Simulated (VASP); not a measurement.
# GdCd (Pm-3m) in VASP: notebook

Runs on GdCd. Level: PBEsol. Tasks: single point.

All numbers are computed with VASP 6.6.1; they aren't measurements. Logs are shortened: lines on timing, memory, paths and dates and some standing lists are left out, and cuts for length are marked.

**1. The cell of the first run**

Symmetry: Pm-3m, No. 221, cubic system. Conventional cell: a = 3.683 Å, b = 3.683 Å, c = 3.683 Å, α = 90.00°, β = 90.00°, γ = 90.00°. Within 4.2 Å of Gd (site symmetry m-3m) lie 8 Cd at 3.19 Å and 6 Gd at 3.68 Å. Cd (site symmetry m-3m) has 8 Gd at 3.19 Å and 6 Cd at 3.68 Å within 4.2 Å.

**2. Single point, PBEsol, collinear spin, ferromagnetic start**

INCAR reads:

```
SYSTEM = GdCd
PREC = Accurate
ENCUT = 520
EDIFF = 1E-6
ISMEAR = -1
SIGMA = 0.1
LREAL = .FALSE.
LASPH = .TRUE.
NELM = 150
ALGO = Normal
ISIF = 2
LWAVE = .FALSE.
LCHARG = .FALSE.
ISPIN = 2
MAGMOM = 7 0
LORBIT = 11
LMAXMIX = 6
GGA = PS
NBANDS = 26
```

KPOINTS reads:

```
Automatic mesh
0
G
  8 8 8
  0 0 0
```

POSCAR reads:

```
GdCd
1.0
    3.6828391997      0.0000000000      0.0000000000
    0.0000000000      3.6828391997      0.0000000000
    0.0000000000      0.0000000000      3.6828391997
Gd Cd
1 1
Direct
    0.5000000000      0.5000000000      0.5000000000
    0.0000000000      0.0000000000      0.0000000000
```

Potentials or basis: VASP PAW PBE potentials, release 64 (Gd, Cd).

Started as:

```sh
> cat potpaw_PBE.64/Gd/POTCAR potpaw_PBE.64/Cd/POTCAR > POTCAR
> mpirun -np 1 vasp_std > vasp.out
```

OUTCAR:

```text
SYSTEM = GdCd
   PREC = Accurate
   ENCUT = 520
   EDIFF = 1E-6
   ISMEAR = -1
   LREAL = .FALSE.
   LASPH = .TRUE.
   NELM = 150
   ISIF = 2
   ISPIN = 2
   LORBIT = 11
   GGA = PS

 ion  position               nearest neighbor table
   1  0.500  0.500  0.500-   2 3.19   2 3.19   2 3.19   2 3.19   2 3.19   2 3.19   2 3.19   2 3.19

   2  0.000  0.000  0.000-   1 3.19   1 3.19   1 3.19   1 3.19   1 3.19   1 3.19   1 3.19   1 3.19

  LATTYP: Found a simple cubic cell.
 ALAT       =     3.6828391997

  Lattice vectors:

 A1 = (   3.6828391997,   0.0000000000,   0.0000000000)
 A2 = (   0.0000000000,   3.6828391997,   0.0000000000)
 A3 = (   0.0000000000,   0.0000000000,   3.6828391997)

Analysis of symmetry for initial positions (statically):
=====================================================================
 Subroutine PRICEL returns:
 Original cell was already a primitive cell.

 Routine SETGRP: Setting up the symmetry group for a
 simple cubic supercell.

 Subroutine GETGRP returns: Found 48 space group operations
 (whereof 48 operations were pure point group operations)
 out of a pool of 48 trial point group operations.

The static configuration has the point symmetry O_h .

Analysis of symmetry for dynamics (positions and initial velocities):
=====================================================================
 Subroutine PRICEL returns:
 Original cell was already a primitive cell.

 Routine SETGRP: Setting up the symmetry group for a
 simple cubic supercell.

 Subroutine GETGRP returns: Found 48 space group operations
 (whereof 48 operations were pure point group operations)
 out of a pool of 48 trial point group operations.

The dynamic configuration has the point symmetry O_h .

Analysis of structural, dynamic, and magnetic symmetry:
=====================================================================
 Subroutine PRICEL returns:
 Original cell was already a primitive cell.

 Routine SETGRP: Setting up the symmetry group for a
 simple cubic supercell.

 Subroutine GETGRP returns: Found 48 space group operations
 (whereof 48 operations were pure point group operations)
 out of a pool of 48 trial point group operations.

The overall configuration has the point symmetry O_h .

 Subroutine INISYM returns: Found 48 space group operations
 (whereof 48 operations are pure point group operations),
 and found     1 'primitive' translations

----------------------------------------------------------------------------------------

                                     Primitive cell

  volume of cell :      49.9515

  direct lattice vectors                    reciprocal lattice vectors
     3.682839200  0.000000000  0.000000000     0.271529639  0.000000000  0.000000000
     0.000000000  3.682839200  0.000000000     0.000000000  0.271529639  0.000000000
     0.000000000  0.000000000  3.682839200     0.000000000  0.000000000  0.271529639

  length of vectors
     3.682839200  3.682839200  3.682839200     0.271529639  0.271529639  0.271529639

  position of ions in fractional coordinates (direct lattice)
     0.500000000  0.500000000  0.500000000
     0.000000000  0.000000000  0.000000000

  ion indices of the primitive-cell ions
   primitive index   ion index
                 1           1
                 2           2

----------------------------------------------------------------------------------------

 KPOINTS: Automatic mesh

Automatic generation of k-mesh.
 Grid dimensions read from file:
 generate k-points for:    8    8    8

 Generating k-lattice:

  Cartesian coordinates                     Fractional coordinates (reciprocal lattice)
     0.033941205  0.000000000  0.000000000     0.125000000  0.000000000  0.000000000
     0.000000000  0.033941205  0.000000000     0.000000000  0.125000000  0.000000000
     0.000000000  0.000000000  0.033941205     0.000000000  0.000000000  0.125000000

  Length of vectors
     0.033941205  0.033941205  0.033941205

  Shift w.r.t. Gamma in fractional coordinates (k-lattice)
     0.000000000  0.000000000  0.000000000

 Subroutine IBZKPT returns following result:
 ===========================================

 Found     35 irreducible k-points:

 Following reciprocal coordinates:
            Coordinates               Weight
  0.000000  0.000000  0.000000      1.000000
  0.125000  0.000000  0.000000      6.000000
  0.250000  0.000000  0.000000      6.000000
  0.375000  0.000000  0.000000      6.000000
  0.500000  0.000000  0.000000      3.000000
  0.125000  0.125000  0.000000     12.000000
[... 16 lines left out ...]
  0.375000  0.375000  0.125000     24.000000
  0.500000  0.375000  0.125000     24.000000
 [... further k-points ...]
   k-points           NKPTS =     35   k-points in BZ     NKDIM =     35   number of bands    NBANDS=     26
   number of dos      NEDOS =    301   number of ions     NIONS =      2
   total plane-waves  NPLWV =  21952
   dimension x,y,z NGX =    28 NGY =   28 NGZ =   28
   dimension x,y,z NGXF=    56 NGYF=   56 NGZF=   56
   ions per type =               1   1
   NGX,Y,Z   is equivalent  to a cutoff of  12.64, 12.64, 12.64 a.u.
   NGXF,Y,Z  is equivalent  to a cutoff of  25.28, 25.28, 25.28 a.u.
 SYSTEM =  GdCd
   PREC   = accura    normal or accurate (medium, high low for compatibility)
   ISTART =      0    job   : 0-new  1-cont  2-samecut
   ICHARG =      2    charge: 1-file 2-atom 10-const
   ISPIN  =      2    spin polarized calculation?
   LNONCOLLINEAR =      F non collinear calculations
   LSORBIT =      F    spin-orbit coupling
   LASPH  =      T    aspherical Exc in radial PAW
   ENCUT  =  520.0 eV  38.22 Ry    6.18 a.u.   6.85  6.85  6.85*2*pi/ulx,y,z
   NELM   =    150;   NELMIN=  2; NELMDL= -5     # of ELM steps
   EDIFF  = 0.1E-05   stopping-criterion for ELM
   LREAL  =      F    real-space projection
   EDIFFG = 0.1E-04   stopping-criterion for IOM
   NSW    =      0    number of steps for IOM
   IBRION =     -1    ionic relax: 0-MD 1-quasi-New 2-CG
   NFREE  =      0    steps in history (QN), initial steepest desc. (CG)
   ISIF   =      2    stress and relaxation
   ISYM   =      2    0-nonsym 1-usesym 2-fastsym
   POTIM  = 0.5000    time-step for ionic-motion
   TEBEG  =    0.0;   TEEND  =   0.0 temperature during run
   PSTRESS=    0.0 pullay stress
   NELECT =      30.0000    total number of electrons
   NUPDOWN=      -1.0000    fix difference up-down
   EMIN   =  10.00;   EMAX   =-10.00  energy-range for DOS
   EFERMI =   0.00;   METHOD = LEGACY
   ISMEAR =    -1;   SIGMA  =   0.10  broadening in eV -4-tet -1-fermi 0-gaus
   EFERMI_NEDOS =   21; number of points for ismear=-14 and -15
   IALGO  =     38    algorithm
   IMIX   =      4    mixing-type and parameters
     AMIX     =   0.40;   BMIX     =  1.00
     AMIX_MAG =   1.60;   BMIX_MAG =  1.00
  volume/ion in A,a.u.               =      24.98       168.54
  Fermi-wavevector in a.u.,A,eV,Ry     =   1.381229  2.610145 25.957124  1.907795
  Thomas-Fermi vector in A             =   2.506033
   LORBIT       =     11    0 simple, 1 ext, 2 COOP (PROOUT), +10 PAW based schemes
   GGA     = PS    functional components
   LHFCALC =     F    Hartree Fock is set to
   AEXX    =    0.0000 exact exchange contribution
   IVDW    =     0    specifies the selected vdW correction
   LEPSILON=     F    determine dielectric tensor
   LRPA    =     F    only Hartree local field effects (RPA)
 spin polarized calculation
  energy-cutoff  :      520.00
  volume of cell :       49.95
 maximum number of plane-waves:      1376
 NGX is ok and might be reduce to    28
   NGX = 13   NGY = 13   NGZ = 13

 number of electron      30.0000019 magnetization       7.4629025

 Free energy of the ion-electron system (eV)
  ---------------------------------------------------
  ext. energy  EPLUGINS =         0.00000000
  ---------------------------------------------------
  free energy    TOTEN  =       -13.98073255 eV

  energy without entropy =      -13.90359407  energy(sigma->0) =      -13.94216331

 E-fermi :   3.1699     XC(G=0): -10.9898

 val. band max:        3.1522850109   @ k =   0.5000   0.5000   0.0000
 cond. band min:       3.1812193848   @ k =   0.5000   0.5000   0.3750
 fundamental gap:      0.0289343739
 Fermi energy:         3.1698791209

 spin component 1

 k-point     1 :       0.0000    0.0000    0.0000
  band No.  band energies     occupation
      1     -41.9618      1.00000
      2     -19.2473      1.00000
      3     -19.2473      1.00000
      4     -19.2473      1.00000
      5      -5.6407      1.00000
      6      -5.6407      1.00000
[... 18 lines left out ...]
     25       8.0560      0.00000
     26      12.1960      0.00000

 k-point     2 :       0.1250    0.0000    0.0000
  band No.  band energies     occupation
      1     -41.9594      1.00000
      2     -19.2995      1.00000
      3     -19.2437      1.00000
      4     -19.2437      1.00000
      5      -5.6295      1.00000
      6      -5.5895      1.00000
[... 18 lines left out ...]
     25       9.2220      0.00000
     26      12.9962      0.00000

 k-point     3 :       0.2500    0.0000    0.0000
  band No.  band energies     occupation
      1     -41.9534      1.00000
      2     -19.4229      1.00000
      3     -19.2347      1.00000
      4     -19.2347      1.00000
      5      -5.6021      1.00000
      6      -5.4667      1.00000
[... 572 lines left out ...]
 k-point    23 :       0.3750    0.3750    0.1250
  band No.  band energies     occupation
      1     -41.9313      1.00000
      2     -19.4971      1.00000
      3     -19.4902      1.00000
      4     -19.2452      1.00000
      5      -5.5712      1.00000
      6      -5.4414      1.00000
[... 18 lines left out ...]
     25      10.4284      0.00000
     26      12.2964      0.00000

 k-point    24 :       0.5000    0.3750    0.1250
  band No.  band energies     occupation
      1     -41.9289      1.00000
      2     -19.5388      1.00000
      3     -19.4864      1.00000
      4     -19.2403      1.00000
      5      -5.5979      1.00000
      6      -5.4469      1.00000
[... 18 lines left out ...]
     25      10.1904      0.00000
     26      12.2853      0.00000

 [... further k-points ...]

 spin component 2

 k-point     1 :       0.0000    0.0000    0.0000
  band No.  band energies     occupation
      1     -38.7877      1.00000
      2     -16.9134      1.00000
      3     -16.9134      1.00000
      4     -16.9134      1.00000
      5      -5.6074      1.00000
      6      -5.6074      1.00000
[... 18 lines left out ...]
     25       8.5780      0.00000
     26      13.0197      0.00000

 k-point     2 :       0.1250    0.0000    0.0000
  band No.  band energies     occupation
      1     -38.7846      1.00000
      2     -16.9793      1.00000
      3     -16.9089      1.00000
      4     -16.9089      1.00000
      5      -5.5971      1.00000
      6      -5.5566      1.00000
[... 18 lines left out ...]
     25       9.9745      0.00000
     26      13.7854      0.00000

 k-point     3 :       0.2500    0.0000    0.0000
  band No.  band energies     occupation
      1     -38.7770      1.00000
      2     -17.1340      1.00000
      3     -16.8980      1.00000
      4     -16.8980      1.00000
      5      -5.5722      1.00000
      6      -5.4341      1.00000
[... 572 lines left out ...]
 k-point    23 :       0.3750    0.3750    0.1250
  band No.  band energies     occupation
      1     -38.7491      1.00000
      2     -17.2197      1.00000
      3     -17.2090      1.00000
      4     -16.9082      1.00000
      5      -5.5354      1.00000
      6      -5.4213      1.00000
[... 18 lines left out ...]
     25      11.3302      0.00000
     26      13.1037      0.00000

 k-point    24 :       0.5000    0.3750    0.1250
  band No.  band energies     occupation
      1     -38.7461      1.00000
      2     -17.2691      1.00000
      3     -17.2043      1.00000
      4     -16.9016      1.00000
      5      -5.5598      1.00000
      6      -5.4231      1.00000
[... 18 lines left out ...]
     25      11.2955      0.00000
     26      13.0574      0.00000

 [... further k-points ...]

------------------------ aborting loop because EDIFF is reached ----------------------------------------

  FORCE on cell =-STRESS in cart. coord.  units (eV):
  Direction    XX          YY          ZZ          XY          YZ          ZX
  --------------------------------------------------------------------------------------
  -------------------------------------------------------------------------------------
  Total        0.5345312      0.5345312      0.5345312     -0.0000000     -0.0000000     -0.0000000
  in kB       17.1449165     17.1449165     17.1449165     -0.0000000     -0.0000000     -0.0000000
  external PRESSURE =      17.1449165 kB  Pullay stress =       0.0000000 kB

 VOLUME and BASIS-vectors are now :
 -----------------------------------------------------------------------------
  energy-cutoff  :      520.00
  volume of cell :       49.95
      direct lattice vectors                 reciprocal lattice vectors
     3.682839200  0.000000000  0.000000000     0.271529639  0.000000000  0.000000000
     0.000000000  3.682839200  0.000000000     0.000000000  0.271529639  0.000000000
     0.000000000  0.000000000  3.682839200     0.000000000  0.000000000  0.271529639

 POSITION                                       TOTAL-FORCE (eV/Angst)
 -----------------------------------------------------------------------------------
      1.84142      1.84142      1.84142         0.000000      0.000000      0.000000
      0.00000      0.00000      0.00000         0.000000      0.000000      0.000000
 -----------------------------------------------------------------------------------
    total drift:                                0.000000      0.000000      0.000000

  FREE ENERGIE OF THE ION-ELECTRON SYSTEM (eV)
  ---------------------------------------------------
  free  energy   TOTEN  =       -13.9807325494 eV

  energy  without entropy=      -13.9035940699  energy(sigma->0) =      -13.94216331

 total charge

# of ion       s       p       d       f       tot
--------------------------------------------------
    1        2.047   5.575   0.557   7.016  15.195
    2        0.616   0.371   9.430   0.000  10.417
--------------------------------------------------
tot          2.662   5.947   9.987   7.016  25.612

 magnetization (x)

# of ion       s       p       d       f       tot
--------------------------------------------------
    1        0.001  -0.057   0.195   6.776   6.915
    2       -0.021   0.023   0.012   0.000   0.014
--------------------------------------------------
tot         -0.019  -0.035   0.207   6.776   6.929
```

It took 2.8 min on 1 thread of Intel Xeon Platinum 8488C (Sapphire Rapids), shared host; peak memory 0.23 GiB.

What came out:

```
Free energy                                           : -13.9807 eV
Pressure                                              : 1.7 GPa
Net moment                                            : 7.46 μB per cell
Site moments                                          : Gd +6.92; Cd +0.01 μB
Valence electrons inside the program's atomic spheres : Gd 15.20; Cd 10.42
```

Levels at points of the mesh, in eV from the Fermi level:
Spin up:
| k point | band 15 | band 16 | band 17 | band 18 | band 19 | band 20 | band 21 | band 22 | band 23 | band 24 |
| --- | --- | --- | --- | --- | --- | --- | --- | --- | --- | --- |
| (0.00, 0.00, 0.00) | -4.58 | -4.58 | -4.55 | -0.29 | -0.29 | 4.06 | 4.06 | 4.06 | 4.89 | 4.89 |
| (0.50, 0.00, 0.00) | -4.53 | -4.53 | -3.71 | -3.67 | -0.17 | 1.09 | 1.09 | 4.00 | 5.28 | 8.24 |
| (0.50, 0.50, 0.00) | -4.53 | -4.52 | -3.84 | -0.11 | -0.11 | -0.09 | 2.68 | 2.68 | 5.31 | 6.82 |
| (0.50, 0.50, 0.50) | -4.53 | -4.53 | -2.09 | -2.09 | -2.09 | 0.26 | 5.35 | 5.35 | 5.35 | 5.47 |
Spin down:
| k point | band 9 | band 10 | band 11 | band 12 | band 13 | band 14 |
| --- | --- | --- | --- | --- | --- | --- |
| (0.00, 0.00, 0.00) | -8.47 | -6.71 | 0.60 | 0.60 | 0.60 | 0.60 |
| (0.50, 0.00, 0.00) | -8.43 | -3.49 | -3.07 | 0.55 | 0.61 | 0.65 |
| (0.50, 0.50, 0.00) | -8.22 | -3.56 | -0.02 | -0.02 | 0.58 | 0.62 |
| (0.50, 0.50, 0.50) | -8.21 | -1.62 | -1.62 | -1.62 | -0.64 | 0.64 |

Caveat: the PAW data sets were made with another functional, which shifts forces and pressure a little; spin-orbit coupling is left out, which moves the levels of the heavy elements; semilocal functionals describe open f shells poorly, which spoils levels, moments and volumes.

(Part 1 of 3 ends here.)
